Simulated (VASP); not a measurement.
**GW-BSE spectrum of CsSnBr3**

Aim: the optical spectrum of CsSnBr3 with the electron-hole interaction. The cell has space group Pm-3m, a computed entry that need not be the common form of this compound. The start is a computed cell from the Materials Project.

Main program and level: VASP 6.6.1; PBE; plane waves and PAW (Cs_sv_GW, Sn_d_GW, Br_GW), in the first sound run; inputs show where later runs differ.

### 1. Set-up

The structure is cubic, space group Pm-3m (No. 221). Conventional cell: a = 5.839 Å, b = 5.839 Å, c = 5.839 Å, α = 90.00°, β = 90.00°, γ = 90.00°. Nearest to Cs lie 12 Br at 4.13 Å. Nearest to Sn lie 6 Br at 2.92 Å. Nearest to Br lie 2 Sn at 2.92 Å and 4 Cs at 4.13 Å. Farther neighbours and most contacts between anions are not listed.

### 2. Ground state

The orbitals come from a self-consistent PBE run with a tight EDIFF and a narrow smearing. KPOINTS_OPT adds the bands along a path, which shows whether the mesh holds the band edges.

Input file INCAR:

```
SYSTEM = CsSnBr3
PREC = Accurate
ENCUT = 300
EDIFF = 1E-08
NELM = 100
ISMEAR = 0
SIGMA = 0.01
LREAL = .FALSE.
ALGO = Normal
GGA = PE
NBANDS = 28
LORBIT = 11
LWAVE = .TRUE.
LCHARG = .FALSE.
KPAR = 8
```

Input file POSCAR:

```
CsSnBr3
1.0
    5.8390056100      0.0000000000      0.0000000000
    0.0000000000      5.8390056100      0.0000000000
    0.0000000000      0.0000000000      5.8390056100
Cs Sn Br
1 1 3
Direct
    0.0000000000      0.0000000000      0.0000000000
    0.5000000000      0.5000000000      0.5000000000
    0.5000000000      0.0000000000      0.5000000000
    0.5000000000      0.5000000000      0.0000000000
    0.0000000000      0.5000000000      0.5000000000
```

Input file KPOINTS:

```
Automatic mesh
0
Gamma
4 4 4
0 0 0
```

Input file KPOINTS_OPT:

```
Line mode
12
Line-mode
Reciprocal
  0.00000000   0.00000000   0.00000000 GAMMA
  0.00000000   0.50000000   0.00000000 X

  0.00000000   0.50000000   0.00000000 X
  0.50000000   0.50000000   0.00000000 M

  0.50000000   0.50000000   0.00000000 M
  0.00000000   0.00000000   0.00000000 GAMMA

  0.00000000   0.00000000   0.00000000 GAMMA
  0.50000000   0.50000000   0.50000000 R

  0.50000000   0.50000000   0.50000000 R
  0.00000000   0.50000000   0.00000000 X

  0.50000000   0.50000000   0.00000000 M
  0.50000000   0.50000000   0.50000000 R
```

Potentials, in the order of the species: Cs_sv_GW, Sn_d_GW and Br_GW (PBE family, release 64).

Started as:

```bash
mpirun -np 8 vasp_std
```

The log of the run:

```text
[banner, memory and clock lines left out]
running    8 mpi-ranks, on    1 nodes
 distrk:  each k-point on    1 cores,    8 groups
 distr:  one band on    1 cores,    1 groups

 POSCAR found type information on POSCAR CsSnBr
 POSCAR found :  3 types and       5 ions
|                                                                             |
|           W    W    AA    RRRRR   N    N  II  N    N   GGGG   !!!           |
|           W    W   A  A   R    R  NN   N  II  NN   N  G    G  !!!           |
|           W    W  A    A  R    R  N N  N  II  N N  N  G       !!!           |
|           W WW W  AAAAAA  RRRRR   N  N N  II  N  N N  G  GGG   !            |
|           WW  WW  A    A  R   R   N   NN  II  N   NN  G    G                |
|           W    W  A    A  R    R  N    N  II  N    N   GGGG   !!!           |
|                                                                             |
|     For optimal performance we recommend to set                             |
|       NCORE = 2 up to number-of-cores-per-socket                            |
|     NCORE specifies how many cores store one orbital (NPAR=cpu/NCORE).      |
|     This setting can greatly improve the performance of VASP for DFT.       |
|     The default, NCORE=1 might be grossly inefficient on modern             |
|     multi-core architectures or massively parallel machines. Do your        |
|     Unfortunately you need to use the default for GW and RPA                |
|     calculations (for HF NCORE is supported but not extensively tested      |
|     yet).                                                                   |
|                                                                             |

 LDA part: xc-table for (Slater+PW92), standard interpolation
 POSCAR, INCAR and KPOINTS ok, starting setup
 FFT: planning ... GRIDC
 FFT: planning ... GRID_SOFT
 FFT: planning ... GRID
 WAVECAR not read
 entering main loop
       N       E                     dE             d eps       ncg     rms          rms(c)
DAV:   1     0.336494099083E+03    0.33649E+03   -0.13026E+04   816   0.277E+03
DAV:   2     0.240739392498E+02   -0.31242E+03   -0.30370E+03   960   0.681E+02
DAV:   3    -0.166444782231E+02   -0.40718E+02   -0.40453E+02   896   0.125E+02
DAV:   4    -0.179934109845E+02   -0.13489E+01   -0.13408E+01   788   0.248E+01
DAV:   5    -0.181065022153E+02   -0.11309E+00   -0.11298E+00  1056   0.115E+01    0.368E+00
DAV:   6    -0.175144124234E+02    0.59209E+00   -0.97290E-01   848   0.112E+01    0.213E+00
DAV:   7    -0.174340346922E+02    0.80378E-01   -0.42204E-01   864   0.489E+00    0.116E+00
DAV:   8    -0.174372317678E+02   -0.31971E-02   -0.60292E-02   736   0.380E+00    0.190E-01
DAV:   9    -0.174357251111E+02    0.15067E-02   -0.73904E-03   880   0.167E+00    0.794E-02
DAV:  10    -0.174359203589E+02   -0.19525E-03   -0.96058E-04   856   0.379E-01    0.312E-02
DAV:  11    -0.174359519199E+02   -0.31561E-04   -0.15057E-04   872   0.254E-01    0.222E-02
DAV:  12    -0.174359517783E+02    0.14167E-06   -0.20696E-05   816   0.241E-02    0.475E-03
DAV:  13    -0.174359513393E+02    0.43895E-06   -0.37292E-06   928   0.218E-02    0.111E-03
DAV:  14    -0.174359512616E+02    0.77761E-07   -0.31299E-07   760   0.446E-03    0.694E-04
DAV:  15    -0.174359513313E+02   -0.69771E-07   -0.57363E-08   728   0.211E-03    0.106E-04
DAV:  16    -0.174359513515E+02   -0.20178E-07   -0.37542E-09   468   0.711E-04    0.912E-05
DAV:  17    -0.174359513507E+02    0.77534E-09   -0.10964E-09   440   0.589E-04
   1 F= -.17435951E+02 E0= -.17435951E+02  d E =-.215212E-14
 Start KPOINTS_OPT (optional k-point list driver)
k-point batch [1-10\72]
       N       E                     dE             ncg
DAV:   1    -0.263897609368E+03   -0.23407E+04      800
DAV:   2    -0.349318329037E+04   -0.32293E+04      968
DAV:   3    -0.394039633678E+04   -0.44721E+03      880
DAV:   4    -0.395613257805E+04   -0.15736E+02      784
DAV:   5    -0.395755357643E+04   -0.14210E+01     1020
DAV:   6    -0.395756258232E+04   -0.90059E-02      808
DAV:   7    -0.395756276039E+04   -0.17807E-03      976
DAV:   8    -0.395756276211E+04   -0.17188E-05      800
DAV:   9    -0.395756276218E+04   -0.71032E-07      780
DAV:  10    -0.395756276218E+04   -0.78080E-09      608
[...]
k-point batch [71-72\72]
       N       E                     dE             ncg
DAV:   1     0.675517545143E+04   -0.17798E+04      160
DAV:   2     0.612151673377E+04   -0.63366E+03      192
DAV:   3     0.603337392037E+04   -0.88143E+02      176
DAV:   4     0.602980859998E+04   -0.35653E+01      160
DAV:   5     0.602952622256E+04   -0.28238E+00      196
DAV:   6     0.602952427468E+04   -0.19479E-02      152
DAV:   7     0.602952423020E+04   -0.44478E-04      176
DAV:   8     0.602952422705E+04   -0.31469E-05      160
DAV:   9     0.602952422701E+04   -0.45980E-07      128
DAV:  10     0.602952422700E+04   -0.77571E-08      104
 writing wavefunctions
```

Run time: 18 s. Hardware: 8 MPI ranks of Intel Xeon 6975P-C (Granite Rapids), shared host; peak memory 2.1 GiB; 2.3 min of CPU time.

The logs omit lines about the potential files and the build; timing stands in the text.

OUTCAR, selected parts (step 2):

```text
ion  position               nearest neighbor table
   1  0.000  0.000  0.000-
   2  0.500  0.500  0.500-   3 2.92   4 2.92   5 2.92   4 2.92   3 2.92   5 2.92
   3  0.500  0.000  0.500-   2 2.92   2 2.92
   4  0.500  0.500  0.000-   2 2.92   2 2.92
   5  0.000  0.500  0.500-   2 2.92   2 2.92

  LATTYP: Found a simple cubic cell.
 ALAT       =     5.8390056100

 Subroutine GETGRP returns: Found 48 space group operations
 (whereof 48 operations were pure point group operations)

The static configuration has the point symmetry O_h .

 Found     10 irreducible k-points:

   k-points           NKPTS =     10   k-points in BZ     NKDIM =     10   number of bands    NBANDS=     28

   dimension x,y,z NGX =    36 NGY =   36 NGZ =   36
   dimension x,y,z NGXF=    72 NGYF=   72 NGZF=   72

   ENCUT  =  300.0 eV  22.05 Ry    4.70 a.u.   8.25  8.25  8.25*2*pi/ulx,y,z

   NELECT =      44.0000    total number of electrons

 k-points in reciprocal lattice and weights: Automatic mesh
   0.00000000  0.00000000  0.00000000       0.016
   0.25000000  0.00000000  0.00000000       0.094
   0.50000000  0.00000000  0.00000000       0.047
   0.25000000  0.25000000  0.00000000       0.188
   0.50000000  0.25000000  0.00000000       0.188
   0.50000000  0.50000000  0.00000000       0.047
   0.25000000  0.25000000  0.25000000       0.125
   0.50000000  0.25000000  0.25000000       0.188
   0.50000000  0.50000000  0.25000000       0.094
   0.50000000  0.50000000  0.50000000       0.016

 average (electrostatic) potential at core
       1 -72.1159       2 -79.3613       3 -63.9564       4 -63.9564       5 -63.9564

 E-fermi :   2.2034

 k-point     1 :       0.0000    0.0000    0.0000
  band No.  band energies     occupation
    ...
     18      -0.8356      2.00000
     19      -0.8356      2.00000
     20      -0.7056      2.00000
     21      -0.7056      2.00000
     22      -0.7056      2.00000
     23       4.4032      0.00000
     24       5.4480      0.00000
     25       5.4480      0.00000
     26       6.0986      0.00000
     27       6.0986      0.00000
    ...

 k-point     2 :       0.2500    0.0000    0.0000
  band No.  band energies     occupation
    ...
     18      -0.9153      2.00000
     19      -0.9043      2.00000
     20      -0.7715      2.00000
     21      -0.7715      2.00000
     22      -0.6018      2.00000
     23       4.9730      0.00000
     24       5.3725      0.00000
     25       5.8349      0.00000
     26       5.9016      0.00000
     27       6.3211      0.00000
    ...

 k-point     3 :       0.5000    0.0000    0.0000
  band No.  band energies     occupation
    ...
     18      -1.0105      2.00000
     19      -0.9696      2.00000
     20      -0.8220      2.00000
     21      -0.8220      2.00000
     22       0.1688      2.00000
     23       3.6345      0.00000
     24       5.8404      0.00000
     25       6.4667      0.00000
     26       6.4930      0.00000
     27       6.4983      0.00000
    ...

  Total        0.7269927      0.7269927      0.7269927      0.0000000     -0.0000000      0.0000000
  in kB        5.8509173      5.8509173      5.8509173      0.0000000     -0.0000000      0.0000000
  external PRESSURE =       5.8509173 kB  Pullay stress =       0.0000000 kB

  energy-cutoff  :      300.00
  volume of cell :      199.07
      direct lattice vectors                 reciprocal lattice vectors
     5.839005610  0.000000000  0.000000000     0.171262038  0.000000000  0.000000000
     0.000000000  5.839005610  0.000000000     0.000000000  0.171262038  0.000000000
     0.000000000  0.000000000  5.839005610     0.000000000  0.000000000  0.171262038

 POSITION                                       TOTAL-FORCE (eV/Angst)
 -----------------------------------------------------------------------------------
      0.00000      0.00000      0.00000         0.000000      0.000000      0.000000
      2.91950      2.91950      2.91950         0.000000      0.000000      0.000000
      2.91950      0.00000      2.91950         0.000000      0.000000      0.000000
      2.91950      2.91950      0.00000         0.000000      0.000000      0.000000
      0.00000      2.91950      2.91950         0.000000      0.000000      0.000000
 -----------------------------------------------------------------------------------
    total drift:                                0.000000      0.000000      0.000000

  FREE ENERGIE OF THE ION-ELECTRON SYSTEM (eV)
  ---------------------------------------------------
  free  energy   TOTEN  =       -17.4359513507 eV

  energy  without entropy=      -17.4359513507  energy(sigma->0) =      -17.43595135

 total charge
# of ion       s       p       d       f       tot
--------------------------------------------------
    1        1.963   5.297   0.018   0.003   7.281
    2        1.484   0.529  10.056   0.016  12.084
    3        1.604   3.206   0.010   0.000   4.819
    4        1.604   3.206   0.010   0.000   4.819
    5        1.604   3.206   0.010   0.000   4.819
--------------------------------------------------
tot          8.258  15.443  10.103   0.019  33.823

[... 3 further parts left out ...]
```

This step gave:

```
free energy (TOTEN)               : -17.44 eV
Fermi energy                      : 2.203 eV
pressure                          : 0.5851 GPa
least gap on mesh and path        : 0.4975 eV
least direct gap on mesh and path : 0.4975 eV
```

The highest empty bands on the path are converged less tightly, to about 0.1 eV. Electronic bands along the path, in eV, zero at the valence-band top; v1 is the highest filled band, c1 the lowest empty one:

| point | v4 | v3 | v2 | v1 | c1 | c2 | c3 | c4 |
| --- | --- | --- | --- | --- | --- | --- | --- | --- |
| Γ | -2.99 | -2.86 | -2.86 | -2.86 | 2.25 | 3.29 | 3.29 | 3.94 |
| 0.45 of the way | -3.05 | -2.92 | -2.92 | -2.79 | 2.74 | 3.42 | 3.63 | 3.68 |
| X | -3.12 | -2.98 | -2.98 | -1.99 | 1.48 | 3.69 | 4.31 | 4.34 |
| 0.45 of the way | -3.09 | -3.02 | -2.76 | -1.77 | 1.29 | 3.01 | 4.07 | 4.20 |
| M | -3.25 | -3.25 | -2.50 | -0.97 | 1.02 | 1.02 | 3.93 | 4.40 |
| 0.55 of the way | -3.00 | -2.98 | -2.78 | -2.67 | 3.02 | 3.10 | 3.42 | 3.93 |
| Γ | -2.99 | -2.86 | -2.86 | -2.86 | 2.25 | 3.29 | 3.29 | 3.94 |
| 0.55 of the way | -2.75 | -2.75 | -2.72 | -2.24 | 2.33 | 2.33 | 2.68 | 3.78 |
| R | -2.49 | -2.49 | -2.49 | 0.00 | 0.50 | 0.50 | 0.50 | 3.74 |
| 0.45 of the way | -2.80 | -2.75 | -2.64 | -1.43 | 0.94 | 2.17 | 2.48 | 4.05 |
| X | -3.12 | -2.98 | -2.98 | -1.99 | 1.48 | 3.69 | 4.31 | 4.34 |
| jump to M | -3.25 | -3.25 | -2.50 | -0.97 | 1.02 | 1.02 | 3.93 | 4.40 |
| 0.55 of the way | -2.73 | -2.73 | -2.50 | -0.75 | 0.73 | 0.73 | 2.20 | 4.11 |
| R | -2.49 | -2.49 | -2.49 | 0.00 | 0.50 | 0.50 | 0.50 | 3.74 |

Of the projections kept (Cs, Sn, Br), the largest for each band there; the rest of the weight can lie on other orbitals:

| point | v4 | v3 | v2 | v1 | c1 | c2 | c3 | c4 |
| --- | --- | --- | --- | --- | --- | --- | --- | --- |
| Γ | Br 1.00 | Br 0.97 | Br 0.97 | Br 0.97 | Cs 0.72 | Cs 0.82 | Cs 0.82 | Cs 0.68 |
| X | Br 0.99 | Br 0.98 | Br 0.98 | Br 0.67 | Sn 0.77 | Cs 0.64 | Cs 0.46 | Cs 0.67 |
| M | Br 0.98 | Br 0.98 | Br 1.00 | Br 0.58 | Sn 0.78 | Sn 0.78 | Sn 0.50 | Cs 0.80 |
| Γ | Br 1.00 | Br 0.97 | Br 0.97 | Br 0.97 | Cs 0.72 | Cs 0.82 | Cs 0.82 | Cs 0.68 |
| R | Br 1.00 | Br 1.00 | Br 1.00 | Br 0.53 | Sn 0.82 | Sn 0.82 | Sn 0.82 | Cs 0.87 |
| X | Br 0.99 | Br 0.98 | Br 0.98 | Br 0.67 | Sn 0.77 | Cs 0.64 | Cs 0.47 | Br 0.43 |

The cell has a gap of 0.498 eV on mesh and path. Spin-orbit coupling is left out, which can shift or reorder these edges.

### 3. Empty bands

ALGO = Exact makes the empty bands from the converged ground state in one step. LOPTICS writes the k-derivatives of the orbitals (WAVEDER), which give the long-wavelength limit of the screening.

Input file INCAR:

```
SYSTEM = CsSnBr3
PREC = Accurate
ENCUT = 300
ISMEAR = 0
SIGMA = 0.01
LREAL = .FALSE.
GGA = PE
NBANDS = 456
ALGO = Exact
NELM = 1
LWAVE = .TRUE.
LCHARG = .FALSE.
LOPTICS = .TRUE.
NEDOS = 1000
CSHIFT = 0.1
```

POSCAR is that of step 2.

KPOINTS is that of step 2.

Started as:

```bash
mpirun -np 8 vasp_std
```

The log of the run:

```text
[banner, memory and clock lines left out]
running    8 mpi-ranks, on    1 nodes
 distrk:  each k-point on    8 cores,    1 groups
 distr:  one band on    1 cores,    8 groups

 POSCAR found type information on POSCAR CsSnBr
 POSCAR found :  3 types and       5 ions
 [... a notice as in an earlier step ...]

 LDA part: xc-table for (Slater+PW92), standard interpolation
 found WAVECAR, reading the header
  number of bands has changed, file:    28 present:   456
  trying to continue reading WAVECAR, but it might fail
 POSCAR, INCAR and KPOINTS ok, starting setup
 FFT: planning ... GRIDC
 FFT: planning ... GRID_SOFT
 FFT: planning ... GRID
 reading WAVECAR
 random initialization beyond band           28
 the WAVECAR file was read successfully
 initial charge from wavefunction
 entering main loop
       N       E                     dE             d eps       ncg     rms          rms(c)
DIA:   1    -0.174359513560E+02   -0.17436E+02    0.00000E+00     0   0.000E+00
   1 F= -.17435951E+02 E0= -.17435951E+02  d E =-.501583E-12
 writing wavefunctions
 optical routines
 imaginary and real dielectric function
 recalculating local potential from charge density
 direction            1
 direction            2
 direction            3
```

Wall time 24 s (8 MPI ranks); peak memory 2.7 GiB; 3 min of CPU time.

OUTCAR, selected parts (step 3):

```text
The static configuration has the point symmetry O_h .

 Found     10 irreducible k-points:

   k-points           NKPTS =     10   k-points in BZ     NKDIM =     10   number of bands    NBANDS=    456

   NELECT =      44.0000    total number of electrons

 E-fermi :   2.1975

 k-point     2 :       0.2500    0.0000    0.0000
  band No.  band energies     occupation
    ...
     18      -0.9153      2.00000
     19      -0.9043      2.00000
     20      -0.7715      2.00000
     21      -0.7715      2.00000
     22      -0.6018      2.00000
     23       4.9730      0.00000
     24       5.3725      0.00000
     25       5.8349      0.00000
     26       5.9016      0.00000
     27       6.3198      0.00000
    ...

 k-point     3 :       0.5000    0.0000    0.0000
  band No.  band energies     occupation
    ...
     18      -1.0105      2.00000
     19      -0.9696      2.00000
     20      -0.8220      2.00000
     21      -0.8220      2.00000
     22       0.1688      2.00000
     23       3.6345      0.00000
     24       5.8404      0.00000
     25       6.4652      0.00000
     26       6.4919      0.00000
     27       6.4983      0.00000
    ...

  Total        0.7262114      0.7262114      0.7262114     -0.0000000      0.0000000     -0.0000000
  in kB        5.8446295      5.8446295      5.8446295     -0.0000000      0.0000000     -0.0000000
  external PRESSURE =       5.8446295 kB  Pullay stress =       0.0000000 kB

  FREE ENERGIE OF THE ION-ELECTRON SYSTEM (eV)
  ---------------------------------------------------
  free  energy   TOTEN  =       -17.4359513560 eV

  energy  without entropy=      -17.4359513560  energy(sigma->0) =      -17.43595136

 plasma frequency squared (from intraband transitions) (eV^2)
  --------------------------------------------------------------------------------------
       0.000      -0.000      -0.000
      -0.000       0.000       0.000
      -0.000       0.000       0.000

[... 12 parts as in an earlier step ...]

[... 1 further part left out ...]
```

The gap is read on the k-mesh alone, so it is an upper bound where the band edges lie off the mesh.

This step gave:

```
gap on the k-mesh              : 0.4975 eV
least direct gap on the k-mesh : 0.4975 eV
```

WAVECAR now holds 456 bands for 44 electrons. Its independent-particle dielectric tensor has xx, yy, zz = 23.6, 23.6, 23.6 on this mesh, which isn't tested for convergence in mesh or bands and lacks local fields.

(Continued in part 2 of 3.)

[Lines on the potential files, build, host, timing and source positions are cut from VASP's logs without a mark.]

[Logs are printed without paths, hosts, clocks, repeated set-up lines and the standing remarks that a program may print on its own settings, such as how far it seeks lower states.]

[Hosts, paths, dates, database ids (printed as entryN), source tags and the programs' standing remarks are cut or masked in the printed files.]

[Pressures printed for these runs are not shown converged in the cutoff: they can be off by several GPa and have the wrong sign.]

[In band tables of VASP the shares of atoms and orbitals are scaled to a sum of 1 inside the atoms' spheres.]
